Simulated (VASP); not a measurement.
Here is a VASP 6.6.1 calculation.

The input INCAR:

```
SYSTEM = CsMg3
PREC     = Accurate       ! precision mode
ENCUT    = 600            ! plane-wave cutoff, eV
EDIFF    = 1E-7           ! SCF threshold, eV
ISMEAR   = -1             ! smearing method
SIGMA    = 0.05           ! smearing width, eV
LREAL    = .FALSE.        ! projectors in reciprocal space
LASPH    = .TRUE.         ! aspherical terms in the spheres
NELM     = 100            ! most SCF steps
ALGO     = Normal         ! electronic algorithm
ISIF     = 3              ! what is computed and relaxed
LWAVE    = .FALSE.        ! write WAVECAR
LCHARG   = .FALSE.        ! write CHGCAR
IBRION   = 2              ! ionic algorithm
NSW      = 40             ! ionic steps
EDIFFG   = -0.01          ! ionic threshold
PSTRESS  = 20
```

Contents of KPOINTS:

```
regular mesh
0
G
  5 5 3
  0 0 0
```

POSCAR

```
CsMg3
1.0
    3.7526040000      0.0000000000      0.0000000000
    0.0000000000      4.9007570000      0.0000000000
    0.0000000000      0.0000000000      8.4345170000
Cs Mg
1 3
Direct
    0.5000000000      0.0000000000      0.1375930000
    0.5000000000      0.5000000000      0.7490380000
    0.0000000000      0.5000000000      0.4491800000
    0.0000000000      0.0000000000      0.6641890000
```

Potentials or basis: VASP PAW LDA potentials, release 64 (Cs_sv, Mg).

Launch:

```sh
$ cat potpaw_LDA.64/Cs_sv/POTCAR potpaw_LDA.64/Mg/POTCAR > POTCAR
$ mpirun -np 1 vasp_std > vasp.out
```

Problem. What does it give for the relaxed volume?

Solution. 29.73 Å³/atom.

Problem. Predict the band gap on the k mesh.

Solution. None (metal or under the smearing width).

Problem. Estimate the relaxed cell.

Solution. a = 3.360 Å, b = 5.021 Å, c = 7.048 Å, α = 90.00°, β = 90.00°, γ = 90.00°.

Final structure:
```
CELL_PARAMETERS angstrom
3.36048 0.00000 0.00000
0.00000 5.02122 0.00000
0.00000 0.00000 7.04764
ATOMIC_POSITIONS crystal
Cs 0.50000 0.00000 0.14035
Mg 0.50000 0.50000 0.77390
Mg 0.00000 0.50000 0.43190
Mg 0.00000 0.00000 0.65385
```

Caveat: the cell is relaxed towards a set pressure, so the enthalpy falls and the energy may rise; the volume moved by over 15 % at a fixed basis, so the end points are rough. Spin-orbit coupling is left out, which matters for the levels of Cs.

Cost: the LDA cell relaxation behind this (4 atoms in its input) took 4.1 min on one MPI rank of Intel Xeon Platinum 8488C (Sapphire Rapids). The host was shared with other jobs.
